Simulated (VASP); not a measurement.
# Rb3Na (Pmm2) in VASP: single point with PBEsol

Aim: the single point of Rb3Na with PBEsol.

Program: VASP 6.6.1. These are calculated values, not measurements. Logs are shortened: lines on timing, memory, paths and dates and some standing lists are left out, and cuts for length are marked.

### Step 1. The cell of the first run

Symmetry: Pmm2, No. 25, orthorhombic system. The conventional cell has a = 6.761 Å, b = 6.761 Å, c = 6.761 Å, α = 90.00°, β = 90.00°, γ = 90.00°.

### Step 2. Single point, PBEsol (one atom moved)

Contents of INCAR:

```
SYSTEM = Rb3Na
PREC     = Accurate       ! precision mode
ENCUT    = 520            ! plane-wave cutoff, eV
EDIFF    = 1E-7           ! SCF threshold, eV
ISMEAR   = 0              ! smearing method
SIGMA    = 0.1            ! smearing width, eV
LREAL    = .FALSE.        ! projectors in reciprocal space
LASPH    = .TRUE.         ! aspherical terms in the spheres
NELM     = 100            ! most SCF steps
ALGO     = Normal         ! electronic algorithm
ISIF     = 2              ! what is computed and relaxed
LWAVE    = .FALSE.        ! write WAVECAR
LCHARG   = .FALSE.        ! write CHGCAR
GGA      = PS             ! functional
NBANDS   = 25             ! bands
```

Contents of KPOINTS:

```
Automatic mesh
0
G
  6 6 6
  0 0 0
```

Contents of POSCAR:

```
Rb3Na
1.0
    6.7605978500      0.0000000000      0.0000000000
    0.0000000000      6.7605978500      0.0000000000
    0.0000000000      0.0000000000      6.7605978500
Rb Na
3 1
Direct
    0.0000000000      0.5332810803      0.5000000000
    0.5000000000      0.0000000000      0.5000000000
    0.5000000000      0.5000000000      0.0000000000
    0.0000000000      0.0000000000      0.0000000000
```

Potentials or basis: VASP PAW PBE potentials, release 64 (Rb_sv, Na_pv).

On the command line:

```sh
$ cat potpaw_PBE.64/Rb_sv/POTCAR potpaw_PBE.64/Na_pv/POTCAR > POTCAR
$ mpirun -np 1 vasp_std > vasp.out
```

OUTCAR:

```text
SYSTEM = Rb3Na
   PREC = Accurate
   ENCUT = 520
   EDIFF = 1E-7
   ISMEAR = 0
   LREAL = .FALSE.
   LASPH = .TRUE.
   NELM = 100
   ISIF = 2
   GGA = PS

 ion  position               nearest neighbor table
   1  0.000  0.533  0.500-   2 4.62   2 4.62   3 4.79   3 4.79   3 4.79   3 4.79   2 4.94   2 4.94

   2  0.500  0.000  0.500-   1 4.62   1 4.62   3 4.78   3 4.78   3 4.78   3 4.78   1 4.94   1 4.94

   3  0.500  0.500  0.000-   2 4.78   2 4.78   2 4.78   2 4.78   1 4.79   1 4.79   1 4.79   1 4.79

   4  0.000  0.000  0.000-

  LATTYP: Found a simple cubic cell.
 ALAT       =     6.7605978500

  Lattice vectors:

 A1 = (   6.7605978500,   0.0000000000,   0.0000000000)
 A2 = (   0.0000000000,   6.7605978500,   0.0000000000)
 A3 = (   0.0000000000,   0.0000000000,   6.7605978500)

Analysis of symmetry for initial positions (statically):
=====================================================================
 Subroutine PRICEL returns:
 Original cell was already a primitive cell.

 Routine SETGRP: Setting up the symmetry group for a
 simple cubic supercell.

 Subroutine GETGRP returns: Found  4 space group operations
 (whereof  4 operations were pure point group operations)
 out of a pool of 48 trial point group operations.

The static configuration has the point symmetry C_2v.

Analysis of symmetry for dynamics (positions and initial velocities):
=====================================================================
 Subroutine PRICEL returns:
 Original cell was already a primitive cell.

 Routine SETGRP: Setting up the symmetry group for a
 simple cubic supercell.

 Subroutine GETGRP returns: Found  4 space group operations
 (whereof  4 operations were pure point group operations)
 out of a pool of 48 trial point group operations.

The dynamic configuration has the point symmetry C_2v.

 Subroutine INISYM returns: Found  4 space group operations
 (whereof  4 operations are pure point group operations),
 and found     1 'primitive' translations

----------------------------------------------------------------------------------------

                                     Primitive cell

  volume of cell :     308.9977

  direct lattice vectors                    reciprocal lattice vectors
     6.760597850  0.000000000  0.000000000     0.147915912  0.000000000  0.000000000
     0.000000000  6.760597850  0.000000000     0.000000000  0.147915912  0.000000000
     0.000000000  0.000000000  6.760597850     0.000000000  0.000000000  0.147915912

  length of vectors
     6.760597850  6.760597850  6.760597850     0.147915912  0.147915912  0.147915912

  position of ions in fractional coordinates (direct lattice)
     0.000000000  0.533281080  0.500000000
     0.500000000  0.000000000  0.500000000
     0.500000000  0.500000000  0.000000000
     0.000000000  0.000000000  0.000000000

  ion indices of the primitive-cell ions
   primitive index   ion index
                 1           1
                 2           2
                 3           3
                 4           4

----------------------------------------------------------------------------------------

 KPOINTS: Automatic mesh

Automatic generation of k-mesh.
 Grid dimensions read from file:
 generate k-points for:    6    6    6

 Generating k-lattice:

  Cartesian coordinates                     Fractional coordinates (reciprocal lattice)
     0.024652652  0.000000000  0.000000000     0.166666667  0.000000000  0.000000000
     0.000000000  0.024652652  0.000000000     0.000000000  0.166666667  0.000000000
     0.000000000  0.000000000  0.024652652     0.000000000  0.000000000  0.166666667

  Length of vectors
     0.024652652  0.024652652  0.024652652

  Shift w.r.t. Gamma in fractional coordinates (k-lattice)
     0.000000000  0.000000000  0.000000000

 Subroutine IBZKPT returns following result:
 ===========================================

 Found     64 irreducible k-points:

 Following reciprocal coordinates:
            Coordinates               Weight
  0.000000  0.000000  0.000000      1.000000
  0.166667  0.000000  0.000000      2.000000
  0.000000  0.166667  0.000000      2.000000
  0.000000  0.000000  0.166667      2.000000
  0.333333  0.000000  0.000000      2.000000
  0.000000  0.333333  0.000000      2.000000
[... 16 lines left out ...]
 -0.166667  0.500000  0.000000      2.000000
  0.500000  0.000000  0.166667      2.000000
 [... further k-points ...]
   k-points           NKPTS =     64   k-points in BZ     NKDIM =     64   number of bands    NBANDS=     25
   number of dos      NEDOS =    301   number of ions     NIONS =      4
   total plane-waves  NPLWV = 125000
   dimension x,y,z NGX =    50 NGY =   50 NGZ =   50
   dimension x,y,z NGXF=   100 NGYF=  100 NGZF=  100
   ions per type =               3   1
   NGX,Y,Z   is equivalent  to a cutoff of  12.30, 12.30, 12.30 a.u.
   NGXF,Y,Z  is equivalent  to a cutoff of  24.59, 24.59, 24.59 a.u.
 SYSTEM =  Rb3Na
   PREC   = accura    normal or accurate (medium, high low for compatibility)
   ISTART =      0    job   : 0-new  1-cont  2-samecut
   ICHARG =      2    charge: 1-file 2-atom 10-const
   ISPIN  =      1    spin polarized calculation?
   LNONCOLLINEAR =      F non collinear calculations
   LSORBIT =      F    spin-orbit coupling
   LASPH  =      T    aspherical Exc in radial PAW
   ENCUT  =  520.0 eV  38.22 Ry    6.18 a.u.  12.57 12.57 12.57*2*pi/ulx,y,z
   NELM   =    100;   NELMIN=  2; NELMDL= -5     # of ELM steps
   EDIFF  = 0.1E-06   stopping-criterion for ELM
   LREAL  =      F    real-space projection
   EDIFFG = 0.1E-05   stopping-criterion for IOM
   NSW    =      0    number of steps for IOM
   IBRION =     -1    ionic relax: 0-MD 1-quasi-New 2-CG
   NFREE  =      0    steps in history (QN), initial steepest desc. (CG)
   ISIF   =      2    stress and relaxation
   ISYM   =      2    0-nonsym 1-usesym 2-fastsym
   POTIM  = 0.5000    time-step for ionic-motion
   TEBEG  =    0.0;   TEEND  =   0.0 temperature during run
   PSTRESS=    0.0 pullay stress
   NELECT =      34.0000    total number of electrons
   NUPDOWN=      -1.0000    fix difference up-down
   EMIN   =  10.00;   EMAX   =-10.00  energy-range for DOS
   EFERMI =   0.00;   METHOD = LEGACY
   ISMEAR =     0;   SIGMA  =   0.10  broadening in eV -4-tet -1-fermi 0-gaus
   EFERMI_NEDOS =   21; number of points for ismear=-14 and -15
   IALGO  =     38    algorithm
   IMIX   =      4    mixing-type and parameters
     AMIX     =   0.40;   BMIX     =  1.00
     AMIX_MAG =   1.60;   BMIX_MAG =  1.00
  volume/ion in A,a.u.               =      77.25       521.30
  Fermi-wavevector in a.u.,A,eV,Ry     =   0.784481  1.482455  8.373178  0.615411
  Thomas-Fermi vector in A             =   1.888623
   LORBIT       =      0    0 simple, 1 ext, 2 COOP (PROOUT), +10 PAW based schemes
   GGA     = PS    functional components
   LHFCALC =     F    Hartree Fock is set to
   AEXX    =    0.0000 exact exchange contribution
   IVDW    =     0    specifies the selected vdW correction
   LEPSILON=     F    determine dielectric tensor
   LRPA    =     F    only Hartree local field effects (RPA)
 non-spin polarized calculation
 Gauss-broadening in eV      SIGMA  =   0.10
  energy-cutoff  :      520.00
  volume of cell :      309.00
 maximum number of plane-waves:      8385
   NGX = 25   NGY = 25   NGZ = 25

 number of electron      33.9999983 magnetization

 Free energy of the ion-electron system (eV)
  ---------------------------------------------------
  ext. energy  EPLUGINS =         0.00000000
  ---------------------------------------------------
  free energy    TOTEN  =        -4.34832938 eV

  energy without entropy =       -4.33403514  energy(sigma->0) =       -4.34118226

 E-fermi :  -0.0558     XC(G=0):  -5.6727

 val. band max:       -0.0817690111   @ k =   0.1667   0.5000   0.5000
 cond. band min:      -0.0378926659   @ k =   0.3333   0.1667   0.3333
 fundamental gap:      0.0438763452
 Fermi energy:        -0.0557503767

 k-point     1 :       0.0000    0.0000    0.0000
  band No.  band energies     occupation
      1     -28.8463      2.00000
      2     -28.8386      2.00000
      3     -28.8353      2.00000
      4     -25.1733      2.00000
      5     -25.1732      2.00000
      6     -25.1730      2.00000
[... 17 lines left out ...]
     24       2.1569      0.00000
     25       2.1589      0.00000

 k-point     2 :       0.1667    0.0000    0.0000
  band No.  band energies     occupation
      1     -28.8458      2.00000
      2     -28.8390      2.00000
      3     -28.8355      2.00000
      4     -25.1733      2.00000
      5     -25.1732      2.00000
      6     -25.1730      2.00000
[... 17 lines left out ...]
     24       2.1259      0.00000
     25       2.2316      0.00000

 k-point     3 :       0.0000    0.1667    0.0000
  band No.  band energies     occupation
      1     -28.8458      2.00000
      2     -28.8390      2.00000
      3     -28.8354      2.00000
      4     -25.1733      2.00000
      5     -25.1732      2.00000
      6     -25.1730      2.00000
[... 17 lines left out ...]
     24       2.1201      0.00000
     25       2.2141      0.00000

 k-point     4 :       0.0000    0.0000    0.1667
  band No.  band energies     occupation
      1     -28.8459      2.00000
      2     -28.8386      2.00000
      3     -28.8357      2.00000
      4     -25.1733      2.00000
      5     -25.1732      2.00000
      6     -25.1730      2.00000
[... 17 lines left out ...]
     24       2.1317      0.00000
     25       2.2283      0.00000
[... 477 lines left out ...]
 k-point    22 :       0.1667    0.0000    0.5000
  band No.  band energies     occupation
      1     -28.8443      2.00000
      2     -28.8390      2.00000
      3     -28.8369      2.00000
      4     -25.1733      2.00000
      5     -25.1732      2.00000
      6     -25.1730      2.00000
[... 17 lines left out ...]
     24       2.5250      0.00000
     25       2.8373      0.00000

 k-point    23 :      -0.1667    0.5000    0.0000
  band No.  band energies     occupation
      1     -28.8432      2.00000
      2     -28.8411      2.00000
      3     -28.8359      2.00000
      4     -25.1733      2.00000
      5     -25.1732      2.00000
      6     -25.1730      2.00000
[... 17 lines left out ...]
     24       2.5146      0.00000
     25       2.8124      0.00000

 k-point    24 :       0.5000    0.0000    0.1667
  band No.  band energies     occupation
      1     -28.8430      2.00000
      2     -28.8412      2.00000
      3     -28.8360      2.00000
      4     -25.1733      2.00000
      5     -25.1732      2.00000
      6     -25.1730      2.00000
[... 17 lines left out ...]
     24       2.5188      0.00000
     25       2.8212      0.00000

 [... further k-points ...]

------------------------ aborting loop because EDIFF is reached ----------------------------------------

  FORCE on cell =-STRESS in cart. coord.  units (eV):
  Direction    XX          YY          ZZ          XY          YZ          ZX
  --------------------------------------------------------------------------------------
  -------------------------------------------------------------------------------------
  Total       -0.3925268     -0.4017997     -0.4054848      0.0000000      0.0000000      0.0000000
  in kB       -2.0352821     -2.0833625     -2.1024702      0.0000000      0.0000000      0.0000000
  external PRESSURE =      -2.0737049 kB  Pullay stress =       0.0000000 kB

 VOLUME and BASIS-vectors are now :
 -----------------------------------------------------------------------------
  energy-cutoff  :      520.00
  volume of cell :      309.00
      direct lattice vectors                 reciprocal lattice vectors
     6.760597850  0.000000000  0.000000000     0.147915912  0.000000000  0.000000000
     0.000000000  6.760597850  0.000000000     0.000000000  0.147915912  0.000000000
     0.000000000  0.000000000  6.760597850     0.000000000  0.000000000  0.147915912

 POSITION                                       TOTAL-FORCE (eV/Angst)
 -----------------------------------------------------------------------------------
      0.00000      3.60530      3.38030         0.000000     -0.073195      0.000000
      3.38030      0.00000      3.38030         0.000000      0.061230      0.000000
      3.38030      3.38030      0.00000         0.000000     -0.009967      0.000000
      0.00000      0.00000      0.00000         0.000000      0.021932      0.000000
 -----------------------------------------------------------------------------------
    total drift:                                0.000000     -0.000069      0.000000

  FREE ENERGIE OF THE ION-ELECTRON SYSTEM (eV)
  ---------------------------------------------------
  free  energy   TOTEN  =        -4.3483293778 eV

  energy  without entropy=       -4.3340351402  energy(sigma->0) =       -4.34118226
```

Run time: 4.7 min. Hardware: 1 thread of Intel Xeon Platinum 8559C (Emerald Rapids), shared host; peak memory 0.58 GiB.

Results:

- Free energy: -4.3483 eV
- Pressure: -0.2 GPa
- Largest force: 0.073 eV/Å
- Band gap on the k mesh: zero (bands 17 and 18 overlap by 0.69 eV)

Forces in eV/Å, atoms in the order of the input:
```
Rb   0.000 -0.073  0.000
Rb   0.000  0.061  0.000
Rb   0.000 -0.010  0.000
Na   0.000  0.022  0.000
```

Caveat: the cell differs from its parent crystal (one atom moved); the PAW data sets were made with another functional, which shifts forces and pressure a little.

The gap in the log of VASP goes by the Fermi energy; the results here count the filled bands.